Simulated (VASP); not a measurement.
## ZrC: energy above the lowest point against volume scale, fitted and tested on a withheld row

The database entry behind the starting cell differs from later determinations by our own check (an axis about 0.7 % long against later determinations), so it need not match the best structure at ambient conditions.

System: ZrC, 1 Zr and 1 C in the cell, space group Fm-3m. From the study “A VASP study of ZrC (PBEsol): structure first, properties next”.

Method: PBEsol; plane waves and PAW (Zr_sv, C) (VASP 6.6.1). Settings shared by all rows: PAW datasets (Zr_sv, C), PAW release PBE 64, 8×8×8 k-mesh, ENCUT 520 eV, ISMEAR 0, SIGMA 0.05 eV. Spin-orbit coupling is left out; it would split some degenerate bands. The k-sampling is coarse for a metal, so the Fermi level, pressures and the shape of the cell carry errors. No search among competing phases was made, and a listed structure need not be the one stable at ambient conditions. All values are for a static lattice at zero temperature.

Results; the value marked ? is withheld:

| volume scale | energy above the lowest point (meV/atom) |
| --- | --- |
| 0.94 | 38.04 |
| 0.96 | 16.51 |
| 0.98 | ? |
| 1 | 0.00 |
| 1.02 | 3.41 |
| 1.04 | 13.65 |
| 1.06 | 30.07 |

Fit the rows given and predict the energy above the lowest point at volume scale = 0.98.

**Law.** Energy against volume follows the Birch–Murnaghan form, which is a polynomial in the Eulerian strain: third order, a cubic in t = (V/1)^(−2/3) − 1. In symbols, E = c0 + c1 t + c2 t² + c3 t³, with energy above the lowest point in meV/atom.

**Fit.** Least squares on 6 rows gives c0 = 0.0028919, c1 = 17.1095, c2 = 21105.2 and c3 = -1499.92.

| volume scale | t | computed | fit | computed − fit |
| --- | --- | --- | --- | --- |
| 0.94 | 0.042113 | 38.04 | 38.041 | -0.001 |
| 0.96 | 0.027588 | 16.51 | 16.507 | 0.003 |
| 1 | 0 | 0.00 | 0.003 | -0.003 |
| 1.02 | -0.013115 | 3.41 | 3.412 | -0.002 |
| 1.04 | -0.025808 | 13.65 | 13.645 | 0.005 |
| 1.06 | -0.038101 | 30.07 | 30.072 | -0.002 |

The slope vanishes at t = -4.05e-4, so the minimum lies at V = 1 × (1 + t)^(−3/2) = 1.001.

**Prediction.** At volume scale = 0.98, t = 0.01356, so the law predicts 4.112 meV/atom. The computed value is 4.10 meV/atom, 0.012 below the prediction. The row lies between fitted rows, so this is an interpolation. The miss is 3.7 times the rms residual of the fit, 0.003.

Wall times in the study that this comes from, which may hold more runs than are used here (VASP, SCF, PBEsol, ZrC, 2 atoms, k-mesh 8×8×8, cutoff 520 eV): 6 runs, 2.8 to 4.4 s each, on 2 MPI ranks of Intel Xeon 6975P-C (Granite Rapids), shared host.

[Hosts, paths, dates, database ids (printed as entryN), source tags and the programs' standing remarks are cut or masked in the printed files.]

[A measured line is paired with the nearest computed mode of its activity, which favours agreement.]

[In band tables of VASP the shares of atoms and orbitals are scaled to a sum of 1 inside the atoms' spheres.]
